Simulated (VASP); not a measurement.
**Ba2LuCu3O6 under changes of volume**

One of the cells (14.258 Å³/atom); the others are scaled copies at fixed shape and fractional positions:

```
Lu Ba Cu O
1.0
     3.81413    0.00000    0.00000
     0.00000    3.81413    0.00000
     0.00000    0.00000   11.76153
Lu Ba Cu O
1 2 3 6
Direct
  0.50000 0.50000 0.50000
  0.50000 0.50000 0.80430
  0.50000 0.50000 0.19570
  0.00000 0.00000 0.00000
  0.00000 0.00000 0.63640
  0.00000 0.00000 0.36360
  0.50000 0.00000 0.61840
  0.00000 0.50000 0.61840
  0.50000 0.00000 0.38160
  0.00000 0.50000 0.38160
  0.00000 0.00000 0.84790
  0.00000 0.00000 0.15210
```

| Property | Result |
| --- | --- |
| Program | VASP 6.6.1 |
| Functional | PBE |
| Potentials or basis | VASP PAW PBE potentials, release 64 (Lu, Ba_sv, Cu, O) |
| Cutoff | 520 eV |
| k mesh | 7 × 7 × 3 |
| Occupations | fermi-dirac, width 0.05 eV |
| Spin | no spin polarisation |

```csv
volume (Å³/atom),energy over the lowest point (meV/atom),pressure (GPa),largest force (eV/Å)
13.676,52.65,13.3,0.647
13.967,31.49,9.8,0.445
14.258,?,?,?
14.840,0.99,1.5,0.141
15.131,0.00,-0.7,0.227
```

**Question.** What does the run at 14.258 Å³/atom give?

**Answer.** Energy over the lowest point 16.23 meV/atom; pressure 6.8 GPa; largest force 0.257 eV/Å.

Worked out: A Birch-Murnaghan fit of order 2 (a polynomial in V^(-2/3)) to the other rows has its minimum at 15.05 Å³/atom with B0 = V·E''(V) = 115 GPa at fixed shape and positions, which overstates the stiffness. It gives 16.23 meV/atom at 14.258 Å³/atom, against the run's 16.23, and -dE/dV = 6.9 GPa, against 6.8.

Energies are extrapolated to zero smearing.

Caveats: the run has no spin polarisation.

Time and hardware: 5 timed runs behind this (PBE equation of state; inputs of 12 atoms) took 7.4 to 9.4 min of wall time each (median 8.3 min), on one MPI rank of Intel Xeon Platinum 8259CL (Skylake/Cascade Lake). Launch command: `mpirun -np 1 vasp_std > vasp.out`. The hosts were shared, so the times are rough.
